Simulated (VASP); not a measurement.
# K3Hg (I4/mmm) in VASP: single point with PBEsol

Aim: the single point of K3Hg with PBEsol.

Program: VASP 6.6.1. These are calculated values, not measurements. Logs are shortened: lines on timing, memory, paths and dates and some standing lists are left out, and cuts for length are marked.

## Step 1: The cell of the first run

It takes space group I4/mmm (No. 139, tetragonal). Conventional cell: a = 5.670 Å, b = 5.670 Å, c = 11.471 Å, α = 90.00°, β = 90.00°, γ = 90.00°. Within 5.3 Å of K (site symmetry -4m2) lie 8 K at 4.01 to 4.03 Å and 4 Hg at 4.03 Å. Within 5.3 Å of K (site symmetry 4/mmm) lie 4 Hg at 4.01 Å and 8 K at 4.03 Å. Hg (site symmetry 4/mmm) has 12 K at 4.01 to 4.03 Å within 5.3 Å.

## Step 2: Single point, PBEsol (strained)

File INCAR:

```
  PREC = Accurate
  ENCUT = 520
  EDIFF = 1E-6
  ISMEAR = 0
  SIGMA = 0.1
  LREAL = F
  LASPH = T
  NELM = 100
  ALGO = Normal
  ISIF = 2
  LWAVE = F
  LCHARG = F
  GGA = PS
  NBANDS = 28
```

File KPOINTS:

```
Automatic mesh
0
Gamma
  10 10 10
```

File POSCAR:

```
K3Hg
1.0
   -2.8351558242      2.8351558242      5.7352502009
    2.8351558242     -2.8351558242      5.7352502009
    2.8351558242      2.8351558242     -5.7352502009
K Hg
3 1
Direct
    0.7500000000      0.2500000000      0.5000000000
    0.2500000000      0.7500000000      0.5000000000
    0.5000000000      0.5000000000      0.0000000000
    0.0000000000      0.0000000000      0.0000000000
```

Potentials or basis: VASP PAW PBE potentials, release 64 (K_sv, Hg).

Run with:

```
> cat potpaw_PBE.64/K_sv/POTCAR potpaw_PBE.64/Hg/POTCAR > POTCAR
> mpirun -np 1 vasp_std > vasp.out
```

OUTCAR:

```text
PREC = Accurate
   ENCUT = 520
   EDIFF = 1E-6
   ISMEAR = 0
   LREAL = F
   LASPH = T
   NELM = 100
   ISIF = 2
   GGA = PS

 ion  position               nearest neighbor table
   1  0.750  0.250  0.500-
   2  0.250  0.750  0.500-
   3  0.500  0.500  0.000-
   4  0.000  0.000  0.000-

  LATTYP: Found a body centered tetragonal cell.
 ALAT       =     5.6703116484
 C/A-ratio  =     2.0229047560

  Lattice vectors:

 A1 = (  -2.8351558242,   2.8351558242,   5.7352502009)
 A2 = (   2.8351558242,  -2.8351558242,   5.7352502009)
 A3 = (   2.8351558242,   2.8351558242,  -5.7352502009)

Analysis of symmetry for initial positions (statically):
=====================================================================
 Subroutine PRICEL returns:
 Original cell was already a primitive cell.

 Routine SETGRP: Setting up the symmetry group for a
 body centered tetragonal supercell.

 Subroutine GETGRP returns: Found 16 space group operations
 (whereof 16 operations were pure point group operations)
 out of a pool of 16 trial point group operations.

The static configuration has the point symmetry D_4h.

Analysis of symmetry for dynamics (positions and initial velocities):
=====================================================================
 Subroutine PRICEL returns:
 Original cell was already a primitive cell.

 Routine SETGRP: Setting up the symmetry group for a
 body centered tetragonal supercell.

 Subroutine GETGRP returns: Found 16 space group operations
 (whereof 16 operations were pure point group operations)
 out of a pool of 16 trial point group operations.

The dynamic configuration has the point symmetry D_4h.

 Subroutine INISYM returns: Found 16 space group operations
 (whereof 16 operations are pure point group operations),
 and found     1 'primitive' translations

----------------------------------------------------------------------------------------

                                     Primitive cell

  volume of cell :     184.4023

  direct lattice vectors                    reciprocal lattice vectors
    -2.835155824  2.835155824  5.735250201     0.000000000  0.176357150  0.087180155
     2.835155824 -2.835155824  5.735250201     0.176357150  0.000000000  0.087180155
     2.835155824  2.835155824 -5.735250201     0.176357150  0.176357150  0.000000000

  length of vectors
     6.997807654  6.997807654  6.997807654     0.196728807  0.196728807  0.249406673

  position of ions in fractional coordinates (direct lattice)
     0.750000000  0.250000000  0.500000000
     0.250000000  0.750000000  0.500000000
     0.500000000  0.500000000  0.000000000
     0.000000000  0.000000000  0.000000000

  ion indices of the primitive-cell ions
   primitive index   ion index
                 1           1
                 2           2
                 3           3
                 4           4

----------------------------------------------------------------------------------------

 KPOINTS: Automatic mesh

Automatic generation of k-mesh.
 Grid dimensions read from file:
 generate k-points for:   10   10   10

 Generating k-lattice:

  Cartesian coordinates                     Fractional coordinates (reciprocal lattice)
     0.000000000  0.017635715  0.008718015     0.100000000  0.000000000  0.000000000
     0.017635715  0.000000000  0.008718015     0.000000000  0.100000000  0.000000000
     0.017635715  0.017635715  0.000000000     0.000000000  0.000000000  0.100000000

  Length of vectors
     0.019672881  0.019672881  0.024940667

  Shift w.r.t. Gamma in fractional coordinates (k-lattice)
     0.000000000  0.000000000  0.000000000

 Subroutine IBZKPT returns following result:
 ===========================================

 Found    102 irreducible k-points:

 Following reciprocal coordinates:
            Coordinates               Weight
  0.000000  0.000000  0.000000      1.000000
  0.100000  0.000000  0.000000      8.000000
  0.200000  0.000000  0.000000      8.000000
  0.300000 -0.000000  0.000000      8.000000
  0.400000 -0.000000  0.000000      8.000000
  0.500000 -0.000000  0.000000      4.000000
[... 16 lines left out ...]
  0.300000  0.300000  0.000000      8.000000
  0.400000  0.300000  0.000000     16.000000
 [... further k-points ...]
   k-points           NKPTS =    102   k-points in BZ     NKDIM =    102   number of bands    NBANDS=     28
   number of dos      NEDOS =    301   number of ions     NIONS =      4
   total plane-waves  NPLWV = 157464
   dimension x,y,z NGX =    54 NGY =   54 NGZ =   54
   dimension x,y,z NGXF=   108 NGYF=  108 NGZF=  108
   ions per type =               3   1
   NGX,Y,Z   is equivalent  to a cutoff of  12.83, 12.83, 12.83 a.u.
   NGXF,Y,Z  is equivalent  to a cutoff of  25.66, 25.66, 25.66 a.u.
 SYSTEM =  unknown system
   PREC   = accura    normal or accurate (medium, high low for compatibility)
   ISTART =      0    job   : 0-new  1-cont  2-samecut
   ICHARG =      2    charge: 1-file 2-atom 10-const
   ISPIN  =      1    spin polarized calculation?
   LNONCOLLINEAR =      F non collinear calculations
   LSORBIT =      F    spin-orbit coupling
   LASPH  =      T    aspherical Exc in radial PAW
   ENCUT  =  520.0 eV  38.22 Ry    6.18 a.u.  13.01 13.01 13.01*2*pi/ulx,y,z
   NELM   =    100;   NELMIN=  2; NELMDL= -5     # of ELM steps
   EDIFF  = 0.1E-05   stopping-criterion for ELM
   LREAL  =      F    real-space projection
   EDIFFG = 0.1E-04   stopping-criterion for IOM
   NSW    =      0    number of steps for IOM
   IBRION =     -1    ionic relax: 0-MD 1-quasi-New 2-CG
   NFREE  =      0    steps in history (QN), initial steepest desc. (CG)
   ISIF   =      2    stress and relaxation
   ISYM   =      2    0-nonsym 1-usesym 2-fastsym
   POTIM  = 0.5000    time-step for ionic-motion
   TEBEG  =    0.0;   TEEND  =   0.0 temperature during run
   PSTRESS=    0.0 pullay stress
   NELECT =      39.0000    total number of electrons
   NUPDOWN=      -1.0000    fix difference up-down
   EMIN   =  10.00;   EMAX   =-10.00  energy-range for DOS
   EFERMI =   0.00;   METHOD = LEGACY
   ISMEAR =     0;   SIGMA  =   0.10  broadening in eV -4-tet -1-fermi 0-gaus
   EFERMI_NEDOS =   21; number of points for ismear=-14 and -15
   IALGO  =     38    algorithm
   IMIX   =      4    mixing-type and parameters
     AMIX     =   0.40;   BMIX     =  1.00
     AMIX_MAG =   1.60;   BMIX_MAG =  1.00
  volume/ion in A,a.u.               =      46.10       311.10
  Fermi-wavevector in a.u.,A,eV,Ry     =   0.975381  1.843203 12.944149  0.951368
  Thomas-Fermi vector in A             =   2.105916
   LORBIT       =      0    0 simple, 1 ext, 2 COOP (PROOUT), +10 PAW based schemes
   GGA     = PS    functional components
   LHFCALC =     F    Hartree Fock is set to
   AEXX    =    0.0000 exact exchange contribution
   IVDW    =     0    specifies the selected vdW correction
   LEPSILON=     F    determine dielectric tensor
   LRPA    =     F    only Hartree local field effects (RPA)
 non-spin polarized calculation
 Gauss-broadening in eV      SIGMA  =   0.10
  energy-cutoff  :      520.00
  volume of cell :      184.40
 maximum number of plane-waves:      5000
 NGX is ok and might be reduce to    54
   NGX = 25   NGY = 25   NGZ = 25

 number of electron      38.9999999 magnetization

 Free energy of the ion-electron system (eV)
  ---------------------------------------------------
  ext. energy  EPLUGINS =         0.00000000
  ---------------------------------------------------
  free energy    TOTEN  =        -4.11642359 eV

  energy without entropy =       -4.10410900  energy(sigma->0) =       -4.11026630

 E-fermi :   0.7943     XC(G=0):  -7.1644

 val. band max:        0.7858016068   @ k =   0.5000   0.2000   0.0000
 cond. band min:       0.8079843874   @ k =  -0.4000   0.5000   0.1000
 fundamental gap:      0.0221827806
 Fermi energy:         0.7942912207

 k-point     1 :       0.0000    0.0000    0.0000
  band No.  band energies     occupation
      1     -31.0461      2.00000
      2     -31.0131      2.00000
      3     -30.9995      2.00000
      4     -14.7191      2.00000
      5     -14.6591      2.00000
      6     -14.6591      2.00000
[... 20 lines left out ...]
     27       3.6912      0.00000
     28       3.7104      0.00000

 k-point     2 :       0.1000    0.0000    0.0000
  band No.  band energies     occupation
      1     -31.0455      2.00000
      2     -31.0131      2.00000
      3     -31.0001      2.00000
      4     -14.7196      2.00000
      5     -14.6568      2.00000
      6     -14.6541      2.00000
[... 20 lines left out ...]
     27       3.6832      0.00000
     28       3.7215      0.00000

 k-point     3 :       0.2000    0.0000    0.0000
  band No.  band energies     occupation
      1     -31.0440      2.00000
      2     -31.0131      2.00000
      3     -31.0016      2.00000
      4     -14.7187      2.00000
      5     -14.6503      2.00000
      6     -14.6442      2.00000
[... 20 lines left out ...]
     27       3.7621      0.00000
     28       4.0678      0.00000

 k-point     4 :       0.3000   -0.0000    0.0000
  band No.  band energies     occupation
      1     -31.0419      2.00000
      2     -31.0128      2.00000
      3     -31.0039      2.00000
      4     -14.7142      2.00000
      5     -14.6412      2.00000
      6     -14.6387      2.00000
[... 578 lines left out ...]
     27       4.1710      0.00000
     28       4.2532      0.00000

 k-point    23 :       0.3000    0.3000    0.0000
  band No.  band energies     occupation
      1     -31.0388      2.00000
      2     -31.0131      2.00000
      3     -31.0066      2.00000
      4     -14.7273      2.00000
      5     -14.6764      2.00000
      6     -14.6171      2.00000
[... 20 lines left out ...]
     27       4.5054      0.00000
     28       4.8397      0.00000

 k-point    24 :       0.4000    0.3000    0.0000
  band No.  band energies     occupation
      1     -31.0382      2.00000
      2     -31.0120      2.00000
      3     -31.0083      2.00000
      4     -14.7338      2.00000
      5     -14.6809      2.00000
      6     -14.6312      2.00000
[... 20 lines left out ...]
     27       4.7347      0.00000
     28       4.9787      0.00000

 [... further k-points ...]

------------------------ aborting loop because EDIFF is reached ----------------------------------------

  FORCE on cell =-STRESS in cart. coord.  units (eV):
  Direction    XX          YY          ZZ          XY          YZ          ZX
  --------------------------------------------------------------------------------------
  -------------------------------------------------------------------------------------
  Total        0.1943668      0.1943668     -0.0655776      0.0000000      0.0000000      0.0000000
  in kB        1.6887539      1.6887539     -0.5697707      0.0000000      0.0000000      0.0000000
  external PRESSURE =       0.9359124 kB  Pullay stress =       0.0000000 kB

 VOLUME and BASIS-vectors are now :
 -----------------------------------------------------------------------------
  energy-cutoff  :      520.00
  volume of cell :      184.40
      direct lattice vectors                 reciprocal lattice vectors
    -2.835155824  2.835155824  5.735250201     0.000000000  0.176357150  0.087180155
     2.835155824 -2.835155824  5.735250201     0.176357150  0.000000000  0.087180155
     2.835155824  2.835155824 -5.735250201     0.176357150  0.176357150  0.000000000

 POSITION                                       TOTAL-FORCE (eV/Angst)
 -----------------------------------------------------------------------------------
      0.00000      2.83516      2.86763        -0.000000      0.000000     -0.000000
      2.83516      0.00000      2.86763         0.000000      0.000000     -0.000000
      0.00000      0.00000      5.73525        -0.000000     -0.000000      0.000000
      0.00000      0.00000      0.00000        -0.000000     -0.000000      0.000000
 -----------------------------------------------------------------------------------
    total drift:                                0.000000      0.000000      0.000000

  FREE ENERGIE OF THE ION-ELECTRON SYSTEM (eV)
  ---------------------------------------------------
  free  energy   TOTEN  =        -4.1164235896 eV

  energy  without entropy=       -4.1041090025  energy(sigma->0) =       -4.11026630
```

It took 11 min on 1 thread of Intel Xeon Platinum 8259CL at 2.50GHz (Skylake/Cascade Lake), shared host; peak memory 0.7 GiB.

Results:

| Item | Value |
| --- | --- |
| Free energy | -4.1164 eV |
| Pressure | 0.1 GPa |
| Band gap on the k mesh | zero (an odd number of electrons rules out a gap without spin polarisation) |

Levels at points of the mesh, in eV from the Fermi level:
```csv
k point,band 15,band 16,band 17,band 18,band 19,band 20,band 21,band 22,band 23,band 24
"(0.00, 0.00, 0.00)",-6.92,-6.92,-6.92,-4.90,-0.23,0.62,1.18,1.18,1.85,2.31
"(0.50, 0.00, 0.00)",-6.92,-6.92,-6.90,-4.42,-1.35,0.13,0.73,1.21,2.10,2.72
"(0.50, 0.50, 0.00)",-6.92,-6.90,-6.90,-4.27,-0.67,0.21,0.40,0.49,0.98,2.12
"(0.50, 0.50, 0.50)",-6.92,-6.92,-6.92,-4.57,-1.64,0.56,1.29,1.29,1.81,2.90
```

Caveat: the cell differs from its parent crystal (strained); the PAW data sets were made with another functional, which shifts forces and pressure a little; spin-orbit coupling is left out, which moves the levels of the heavy elements.

The gap in the log of VASP goes by the Fermi energy; the results here count the filled bands.